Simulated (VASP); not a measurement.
# YTl (Pm-3m) in VASP: a series of runs

Runs on YTl. Level: PBEsol. Tasks: single point.

Program: VASP 6.6.1. These are calculated values, not measurements. Logs are shortened: lines on timing, memory, paths and dates and some standing lists are left out, and cuts for length are marked.

## (1) The cell of the first run

Symmetry: Pm-3m, No. 221, cubic system. The conventional cell has a = 3.432 Å, b = 3.432 Å, c = 3.432 Å, α = 90.00°, β = 90.00°, γ = 90.00°. Y (site symmetry m-3m) has 8 Tl at 2.97 Å and 6 Y at 3.43 Å within 3.9 Å. Within 3.9 Å of Tl (site symmetry m-3m) lie 8 Y at 2.97 Å and 6 Tl at 3.43 Å.

## (2) Single point, PBEsol (20.22 Å³/atom)

Input file INCAR:

```
SYSTEM = YTl
ALGO = Normal ; EDIFF = 1E-7
ENCUT = 520 ; GGA = PS
ISIF = 2 ; ISMEAR = -1
LASPH = .TRUE. ; LCHARG = .TRUE.
LELF = .TRUE. ; LREAL = .FALSE.
LVHAR = .TRUE. ; LWAVE = .FALSE.
NBANDS = 19 ; NELM = 100
PREC = Accurate ; SIGMA = 0.05
```

Input file KPOINTS:

```
k-points
0
G
  10 10 10
  0 0 0
```

Input file POSCAR:

```
YTl
1.0
    3.4321802195      0.0000000000      0.0000000000
    0.0000000000      3.4321802195      0.0000000000
    0.0000000000      0.0000000000      3.4321802195
Y Tl
1 1
Direct
    0.5000000000      0.5000000000      0.5000000000
    0.0000000000      0.0000000000      0.0000000000
```

Potentials or basis: VASP PAW PBE potentials, release 64 (Y_sv, Tl_d).

Run with:

```sh
cat potpaw_PBE.64/Y_sv/POTCAR potpaw_PBE.64/Tl_d/POTCAR > POTCAR
mpirun -np 1 vasp_std > vasp.out
```

OUTCAR:

```text
SYSTEM = YTl
   EDIFF = 1E-7
   ENCUT = 520
   GGA = PS
   ISIF = 2
   ISMEAR = -1
   LASPH = .TRUE.
   LREAL = .FALSE.
   NELM = 100
   PREC = Accurate

 ion  position               nearest neighbor table
   1  0.500  0.500  0.500-   2 2.97   2 2.97   2 2.97   2 2.97   2 2.97   2 2.97   2 2.97   2 2.97

   2  0.000  0.000  0.000-   1 2.97   1 2.97   1 2.97   1 2.97   1 2.97   1 2.97   1 2.97   1 2.97

  LATTYP: Found a simple cubic cell.
 ALAT       =     3.4321802195

  Lattice vectors:

 A1 = (   3.4321802195,   0.0000000000,   0.0000000000)
 A2 = (   0.0000000000,   3.4321802195,   0.0000000000)
 A3 = (   0.0000000000,   0.0000000000,   3.4321802195)

Analysis of symmetry for initial positions (statically):
=====================================================================
 Subroutine PRICEL returns:
 Original cell was already a primitive cell.

 Routine SETGRP: Setting up the symmetry group for a
 simple cubic supercell.

 Subroutine GETGRP returns: Found 48 space group operations
 (whereof 48 operations were pure point group operations)
 out of a pool of 48 trial point group operations.

The static configuration has the point symmetry O_h .

Analysis of symmetry for dynamics (positions and initial velocities):
=====================================================================
 Subroutine PRICEL returns:
 Original cell was already a primitive cell.

 Routine SETGRP: Setting up the symmetry group for a
 simple cubic supercell.

 Subroutine GETGRP returns: Found 48 space group operations
 (whereof 48 operations were pure point group operations)
 out of a pool of 48 trial point group operations.

The dynamic configuration has the point symmetry O_h .

 Subroutine INISYM returns: Found 48 space group operations
 (whereof 48 operations are pure point group operations),
 and found     1 'primitive' translations

----------------------------------------------------------------------------------------

                                     Primitive cell

  volume of cell :      40.4306

  direct lattice vectors                    reciprocal lattice vectors
     3.432180220  0.000000000  0.000000000     0.291359992  0.000000000  0.000000000
     0.000000000  3.432180220  0.000000000     0.000000000  0.291359992  0.000000000
     0.000000000  0.000000000  3.432180220     0.000000000  0.000000000  0.291359992

[... 73 lines left out ...]
 SYSTEM =  YTl
   PREC   = accura    normal or accurate (medium, high low for compatibility)
   ISTART =      0    job   : 0-new  1-cont  2-samecut
   ICHARG =      2    charge: 1-file 2-atom 10-const
   ISPIN  =      1    spin polarized calculation?
   LNONCOLLINEAR =      F non collinear calculations
   LSORBIT =      F    spin-orbit coupling
   LASPH  =      T    aspherical Exc in radial PAW
   ENCUT  =  520.0 eV  38.22 Ry    6.18 a.u.   6.38  6.38  6.38*2*pi/ulx,y,z
   NELM   =    100;   NELMIN=  2; NELMDL= -5     # of ELM steps
   EDIFF  = 0.1E-06   stopping-criterion for ELM
   LREAL  =      F    real-space projection
   EDIFFG = 0.1E-05   stopping-criterion for IOM
   NSW    =      0    number of steps for IOM
   IBRION =     -1    ionic relax: 0-MD 1-quasi-New 2-CG
   NFREE  =      0    steps in history (QN), initial steepest desc. (CG)
   ISIF   =      2    stress and relaxation
   ISYM   =      2    0-nonsym 1-usesym 2-fastsym
   POTIM  = 0.5000    time-step for ionic-motion
   TEBEG  =    0.0;   TEEND  =   0.0 temperature during run
   PSTRESS=    0.0 pullay stress
   NELECT =      24.0000    total number of electrons
   NUPDOWN=      -1.0000    fix difference up-down
   EMIN   =  10.00;   EMAX   =-10.00  energy-range for DOS
   EFERMI =   0.00;   METHOD = LEGACY
   ISMEAR =    -1;   SIGMA  =   0.05  broadening in eV -4-tet -1-fermi 0-gaus
   EFERMI_NEDOS =   21; number of points for ismear=-14 and -15
   IALGO  =     38    algorithm
   IMIX   =      4    mixing-type and parameters
     AMIX     =   0.40;   BMIX     =  1.00
     AMIX_MAG =   1.60;   BMIX_MAG =  1.00
  volume/ion in A,a.u.               =      20.22       136.42
  Fermi-wavevector in a.u.,A,eV,Ry     =   1.375863  2.600004 25.755811  1.892999
  Thomas-Fermi vector in A             =   2.501160
   LORBIT       =      0    0 simple, 1 ext, 2 COOP (PROOUT), +10 PAW based schemes
   GGA     = PS    functional components
   LHFCALC =     F    Hartree Fock is set to
   AEXX    =    0.0000 exact exchange contribution
   IVDW    =     0    specifies the selected vdW correction
   LEPSILON=     F    determine dielectric tensor
   LRPA    =     F    only Hartree local field effects (RPA)
 non-spin polarized calculation
  energy-cutoff  :      520.00
  volume of cell :       40.43
 maximum number of plane-waves:      1108
 NGX is ok and might be reduce to    28
   NGX = 13   NGY = 13   NGZ = 13

 number of electron      23.9999994 magnetization

 Free energy of the ion-electron system (eV)
  ---------------------------------------------------
  ext. energy  EPLUGINS =         0.00000000
  ---------------------------------------------------
  free energy    TOTEN  =        -9.55427194 eV

  energy without entropy =       -9.54804167  energy(sigma->0) =       -9.55115680

 E-fermi :   8.3739     XC(G=0): -11.9449

 val. band max:        8.3021941261   @ k =   0.4000   0.1000   0.1000
 cond. band min:       8.4101849449   @ k =   0.5000   0.5000   0.3000
 fundamental gap:      0.1079908189
 Fermi energy:         8.3738536232

 k-point     1 :       0.0000    0.0000    0.0000
  band No.  band energies     occupation
      1     -33.6720      2.00000
      2     -13.6222      2.00000
      3     -13.6222      2.00000
      4     -13.6222      2.00000
      5      -4.0245      2.00000
      6      -4.0245      2.00000
[... 505 lines left out ...]
      6      -3.6044      2.00000
[... 11 lines left out ...]
     18      17.0660      0.00000
     19      18.6502      0.00000

 [... further k-points ...]
[... 5 lines left out ...]
  --------------------------------------------------------------------------------------
  -------------------------------------------------------------------------------------
  Total        7.1899263      7.1899263      7.1899263      0.0000000     -0.0000000      0.0000000
  in kB      284.9212047    284.9212047    284.9212047      0.0000000     -0.0000000      0.0000000
  external PRESSURE =     284.9212047 kB  Pullay stress =       0.0000000 kB

 VOLUME and BASIS-vectors are now :
 -----------------------------------------------------------------------------
  energy-cutoff  :      520.00
  volume of cell :       40.43
      direct lattice vectors                 reciprocal lattice vectors
     3.432180220  0.000000000  0.000000000     0.291359992  0.000000000  0.000000000
     0.000000000  3.432180220  0.000000000     0.000000000  0.291359992  0.000000000
     0.000000000  0.000000000  3.432180220     0.000000000  0.000000000  0.291359992

 POSITION                                       TOTAL-FORCE (eV/Angst)
 -----------------------------------------------------------------------------------
      1.71609      1.71609      1.71609         0.000000      0.000000      0.000000
      0.00000      0.00000      0.00000         0.000000      0.000000      0.000000
 -----------------------------------------------------------------------------------
    total drift:                                0.000000      0.000000      0.000000

  FREE ENERGIE OF THE ION-ELECTRON SYSTEM (eV)
  ---------------------------------------------------
  free  energy   TOTEN  =        -9.5542719419 eV

  energy  without entropy=       -9.5480416666  energy(sigma->0) =       -9.55115680
```

OSZICAR:

```text
N       E                     dE             d eps       ncg     rms          rms(c)
DAV:   1     0.115140571886E+03    0.11514E+03   -0.12913E+04  2168   0.125E+03
DAV:   2    -0.454239398612E+01   -0.11968E+03   -0.11738E+03  2325   0.291E+02
DAV:   3    -0.983993365911E+01   -0.52975E+01   -0.52496E+01  3254   0.439E+01
DAV:   4    -0.996002629081E+01   -0.12009E+00   -0.11986E+00  2485   0.548E+00
DAV:   5    -0.996168193162E+01   -0.16556E-02   -0.16555E-02  2630   0.541E-01    0.389E+01
DAV:   6    -0.963175992249E+01    0.32992E+00   -0.38303E-01  2412   0.485E+00    0.235E+01
DAV:   7    -0.956366191465E+01    0.68098E-01   -0.45095E-01  3094   0.469E+00    0.231E+00
DAV:   8    -0.955439234572E+01    0.92696E-02   -0.52316E-02  2315   0.176E+00    0.659E-01
DAV:   9    -0.955428454663E+01    0.10780E-03   -0.22031E-03  2658   0.291E-01    0.118E-01
DAV:  10    -0.955426974438E+01    0.14802E-04   -0.12437E-04  2397   0.718E-02    0.924E-02
DAV:  11    -0.955427177403E+01   -0.20297E-05   -0.56518E-06  2374   0.188E-02    0.551E-03
DAV:  12    -0.955427201283E+01   -0.23880E-06   -0.38975E-07  2593   0.446E-03    0.748E-03
DAV:  13    -0.955427194188E+01    0.70949E-07   -0.65118E-08  1478   0.169E-03
   1 F= -.95542719E+01 E0= -.95511568E+01  d E =-.623028E-02
```

Wall time 42 s (1 thread of AMD EPYC 7R13 (Zen 3), shared host); peak memory 0.17 GiB.

Results:

* Free energy: -9.5543 eV
* Pressure: 28.5 GPa
* Band gap on the k mesh: zero (bands 12 and 13 overlap by 3.45 eV)

Caveat: the cell stands under pressure; the PAW data sets were made with another functional, which shifts forces and pressure a little; spin-orbit coupling is left out, which moves the levels of the heavy elements.

## (3) Single point, PBEsol

This run uses another cell than the first one, of 26.95 Å³/atom.

Input file INCAR:

```
SYSTEM = YTl
ALGO = Normal
EDIFF = 1E-6
ENCUT = 520
GGA = PS
ISIF = 2
ISMEAR = -1
LASPH = .True.
LCHARG = .False.
LREAL = .False.
LWAVE = .False.
NBANDS = 19
NELM = 80
PREC = Accurate
SIGMA = 0.05
```

Input file KPOINTS:

```
k-points
0
Gamma
  10 10 10
  0 0 0
```

Input file POSCAR:

```
YTl
1.0
    3.7776031300      0.0000000000      0.0000000000
    0.0000000000      3.7776031300      0.0000000000
    0.0000000000      0.0000000000      3.7776031300
Y Tl
1 1
Direct
    0.5000000000      0.5000000000      0.5000000000
    0.0000000000      0.0000000000      0.0000000000
```

Potentials or basis: VASP PAW PBE potentials, release 64 (Y_sv, Tl_d).

Run with:

```sh
cat potpaw_PBE.64/Y_sv/POTCAR potpaw_PBE.64/Tl_d/POTCAR > POTCAR
mpirun -np 1 vasp_std > vasp.out
```

OUTCAR:

```text
SYSTEM = YTl
   EDIFF = 1E-6
   ENCUT = 520
   GGA = PS
   ISIF = 2
   ISMEAR = -1
   LASPH = .True.
   LREAL = .False.
   NELM = 80
   PREC = Accurate

 ion  position               nearest neighbor table
   1  0.500  0.500  0.500-   2 3.27   2 3.27   2 3.27   2 3.27   2 3.27   2 3.27   2 3.27   2 3.27

   2  0.000  0.000  0.000-   1 3.27   1 3.27   1 3.27   1 3.27   1 3.27   1 3.27   1 3.27   1 3.27

  LATTYP: Found a simple cubic cell.
 ALAT       =     3.7776031300

  Lattice vectors:

[... 714 lines left out ...]
------------------------ aborting loop because EDIFF is reached ----------------------------------------

  FORCE on cell =-STRESS in cart. coord.  units (eV):
  Direction    XX          YY          ZZ          XY          YZ          ZX
  --------------------------------------------------------------------------------------
  -------------------------------------------------------------------------------------
  Total       -0.6350087     -0.6350087     -0.6350087     -0.0000000      0.0000000     -0.0000000
  in kB      -18.8730152    -18.8730152    -18.8730152     -0.0000000      0.0000000     -0.0000000
  external PRESSURE =     -18.8730152 kB  Pullay stress =       0.0000000 kB

 VOLUME and BASIS-vectors are now :
 -----------------------------------------------------------------------------
  energy-cutoff  :      520.00
  volume of cell :       53.91
      direct lattice vectors                 reciprocal lattice vectors
     3.777603130  0.000000000  0.000000000     0.264718120  0.000000000  0.000000000
     0.000000000  3.777603130  0.000000000     0.000000000  0.264718120  0.000000000
     0.000000000  0.000000000  3.777603130     0.000000000  0.000000000  0.264718120

 POSITION                                       TOTAL-FORCE (eV/Angst)
 -----------------------------------------------------------------------------------
      1.88880      1.88880      1.88880         0.000000      0.000000      0.000000
      0.00000      0.00000      0.00000         0.000000      0.000000      0.000000
 -----------------------------------------------------------------------------------
    total drift:                                0.000000      0.000000      0.000000

  FREE ENERGIE OF THE ION-ELECTRON SYSTEM (eV)
  ---------------------------------------------------
  free  energy   TOTEN  =       -10.3657581343 eV

  energy  without entropy=      -10.3531330282  energy(sigma->0) =      -10.35944558
```

OSZICAR:

```text
N       E                     dE             d eps       ncg     rms          rms(c)
DAV:   1     0.109514606131E+03    0.10951E+03   -0.12619E+04  2160   0.120E+03
DAV:   2    -0.553243150368E+01   -0.11505E+03   -0.11286E+03  2447   0.280E+02
DAV:   3    -0.107904984642E+02   -0.52581E+01   -0.52039E+01  3551   0.403E+01
DAV:   4    -0.109305973826E+02   -0.14010E+00   -0.13970E+00  2581   0.523E+00
DAV:   5    -0.109329868869E+02   -0.23895E-02   -0.23892E-02  2562   0.586E-01    0.246E+01
DAV:   6    -0.104583003606E+02    0.47469E+00   -0.54473E-01  2288   0.446E+00    0.158E+01
DAV:   7    -0.103863888580E+02    0.71912E-01   -0.68533E-01  2498   0.486E+00    0.256E+00
DAV:   8    -0.103715262075E+02    0.14863E-01   -0.19243E-01  2305   0.243E+00    0.100E+00
DAV:   9    -0.103659813696E+02    0.55448E-02   -0.26978E-02  2257   0.809E-01    0.228E-01
DAV:  10    -0.103658411289E+02    0.14024E-03   -0.83211E-04  2425   0.189E-01    0.256E-01
DAV:  11    -0.103657591270E+02    0.82002E-04   -0.57334E-04  2450   0.138E-01    0.110E-01
DAV:  12    -0.103657607665E+02   -0.16396E-05   -0.19442E-05  2574   0.250E-02    0.518E-02
DAV:  13    -0.103657587616E+02    0.20050E-05   -0.32410E-06  2340   0.965E-03    0.152E-02
DAV:  14    -0.103657581343E+02    0.62730E-06   -0.12791E-06  1824   0.667E-03
   1 F= -.10365758E+02 E0= -.10359446E+02  d E =-.126251E-01
```

stdout:

```text
POSCAR found type information on POSCAR Y Tl
 POSCAR found :  2 types and       2 ions
 scaLAPACK will be used
 -----------------------------------------------------------------------------
|                                                                             |
|                                                                             |
|     You enforced a specific xc type in the INCAR file but a different       |
|     I HOPE YOU KNOW WHAT YOU ARE DOING!                                     |
|                                                                             |
 -----------------------------------------------------------------------------

 LDA part: xc-table for (Slater+PW92), standard interpolation
 POSCAR, INCAR and KPOINTS ok, starting setup
 FFT: planning ... GRIDC
 FFT: planning ... GRID_SOFT
 FFT: planning ... GRID
 WAVECAR not read
 entering main loop
```

Wall time 41 s (1 thread of AMD EPYC 7R13 (Zen 3), shared host); peak memory 0.18 GiB.

What came out:

- Free energy: -10.3658 eV
- Pressure: -1.9 GPa
- Band gap on the k mesh: zero (bands 12 and 13 overlap by 2.67 eV)

Caveat: the PAW data sets were made with another functional, which shifts forces and pressure a little; spin-orbit coupling is left out, which moves the levels of the heavy elements.

## (4) Single point, PBEsol

This run uses another cell than the first one, of 26.95 Å³/atom.

Input file INCAR:

```
PREC     = Accurate       # precision mode
ENCUT    = 520            # plane-wave cutoff, eV
EDIFF    = 1E-7           # SCF threshold, eV
ISMEAR   = -1             # smearing method
SIGMA    = 0.05           # smearing width, eV
LREAL    = False          # projectors in reciprocal space
LASPH    = True           # aspherical terms in the spheres
NELM     = 60             # most SCF steps
ALGO     = Normal         # electronic algorithm
ISIF     = 2              # what is computed and relaxed
LWAVE    = False          # write WAVECAR
LCHARG   = True           # write CHGCAR
GGA      = PS             # functional
LELF     = True           # ELF
LVHAR    = True         
NBANDS   = 19             # bands
```

Input file KPOINTS:

```
Automatic mesh
0
Gamma
  10 10 10
```

POSCAR is that of step 3.

Potentials or basis: VASP PAW PBE potentials, release 64 (Y_sv, Tl_d).

Run with:

```sh
cat potpaw_PBE.64/Y_sv/POTCAR potpaw_PBE.64/Tl_d/POTCAR > POTCAR
mpirun -np 1 vasp_std > vasp.out
```

OUTCAR:

```text
PREC = Accurate
   ENCUT = 520
   EDIFF = 1E-7
   ISMEAR = -1
   LREAL = False
   LASPH = True
   NELM = 60
   ISIF = 2
   GGA = PS

 ion  position               nearest neighbor table
   1  0.500  0.500  0.500-   2 3.27   2 3.27   2 3.27   2 3.27   2 3.27   2 3.27   2 3.27   2 3.27

   2  0.000  0.000  0.000-   1 3.27   1 3.27   1 3.27   1 3.27   1 3.27   1 3.27   1 3.27   1 3.27

  LATTYP: Found a simple cubic cell.
 ALAT       =     3.7776031300

  Lattice vectors:
[... 188 lines left out ...]
      2     -17.1917      2.00000
      3     -17.1917      2.00000
      4     -17.1917      2.00000
      5      -5.8235      2.00000
      6      -5.8235      2.00000
[... 505 lines left out ...]
      6      -5.6547      2.00000
[... 11 lines left out ...]
     18      12.1721      0.00000
     19      14.4750      0.00000

 [... further k-points ...]
[... 5 lines left out ...]
  --------------------------------------------------------------------------------------
  -------------------------------------------------------------------------------------
  Total       -0.6343486     -0.6343486     -0.6343486      0.0000000     -0.0000000     -0.0000000
  in kB      -18.8533945    -18.8533945    -18.8533945      0.0000000     -0.0000000     -0.0000000
  external PRESSURE =     -18.8533945 kB  Pullay stress =       0.0000000 kB

 VOLUME and BASIS-vectors are now :
 -----------------------------------------------------------------------------
  energy-cutoff  :      520.00
  volume of cell :       53.91
      direct lattice vectors                 reciprocal lattice vectors
     3.777603130  0.000000000  0.000000000     0.264718120  0.000000000  0.000000000
     0.000000000  3.777603130  0.000000000     0.000000000  0.264718120  0.000000000
     0.000000000  0.000000000  3.777603130     0.000000000  0.000000000  0.264718120

 POSITION                                       TOTAL-FORCE (eV/Angst)
 -----------------------------------------------------------------------------------
      1.88880      1.88880      1.88880         0.000000      0.000000      0.000000
      0.00000      0.00000      0.00000         0.000000      0.000000      0.000000
 -----------------------------------------------------------------------------------
    total drift:                                0.000000      0.000000      0.000000

  FREE ENERGIE OF THE ION-ELECTRON SYSTEM (eV)
  ---------------------------------------------------
  free  energy   TOTEN  =       -10.3657581755 eV

  energy  without entropy=      -10.3531330837  energy(sigma->0) =      -10.35944563
```

Wall time 48 s (1 thread of AMD EPYC 7R13 (Zen 3), shared host); peak memory 0.18 GiB.

What came out:

```
Free energy            : -10.3658 eV
Pressure               : -1.9 GPa
Band gap on the k mesh : zero (bands 12 and 13 overlap by 2.67 eV)
```

Caveat: the PAW data sets were made with another functional, which shifts forces and pressure a little; spin-orbit coupling is left out, which moves the levels of the heavy elements.

The gap in the log of VASP goes by the Fermi energy; the results here count the filled bands.